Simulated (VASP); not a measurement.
Crystal: LaBi.

```
La Bi
1.0
     0.00000    3.28250    3.28250
     3.28250    0.00000    3.28250
     3.28250    3.28250    0.00000
La Bi
1 1
Direct
  0.00000 0.00000 0.00000
  0.50000 0.50000 0.50000
```

- Program: VASP 6.6.1
- Task: relaxation of cell and atoms
- Functional: r2SCAN
- Potentials or basis: VASP PAW PBE potentials, release 64 (La, Bi_d)
- Cutoff: 600 eV
- k mesh: 10 × 10 × 10
- Occupations: methfessel-paxton, width 0.1 eV
- Spin: no spin polarisation

At the start: pressure 2.4 GPa; volume 35.37 Å³/atom.

Question: How do energy, volume and symmetry change on relaxing?

Answer: Over 3 steps the energy falls by 10.6 meV/atom and the volume is 36.89 Å³/atom (+4.3 %); space group Fm-3m (No. 225, to 0.05 Å).

Step by step:
```
step  energy change (eV)  largest force (eV/Å)  pressure (GPa)  volume (Å³)
   1              0.0000                0.0000            2.36        70.74
   2             -0.0089                0.0000           -1.65        76.21
   3             -0.0213                0.0000            0.00        73.77
```

Final structure:
```xyz
2
Lattice="0.0000 3.3288 3.3288 3.3288 0.0000 3.3288 3.3288 3.3288 0.0000" Properties=species:S:1:pos:R:3 pbc="T T T"
La    0.0000    0.0000    0.0000
Bi    3.3288    3.3288    3.3288
```

Caveat: the PAW data sets were made with another functional, which shifts forces and pressure a little.

Run time: the r2SCAN cell relaxation behind this (2 atoms in its input) took 16 min on one MPI rank of Intel Xeon Platinum 8488C (Sapphire Rapids). The command was `mpirun -np 1 vasp_std > vasp.out`. The host was shared, so the time is rough.
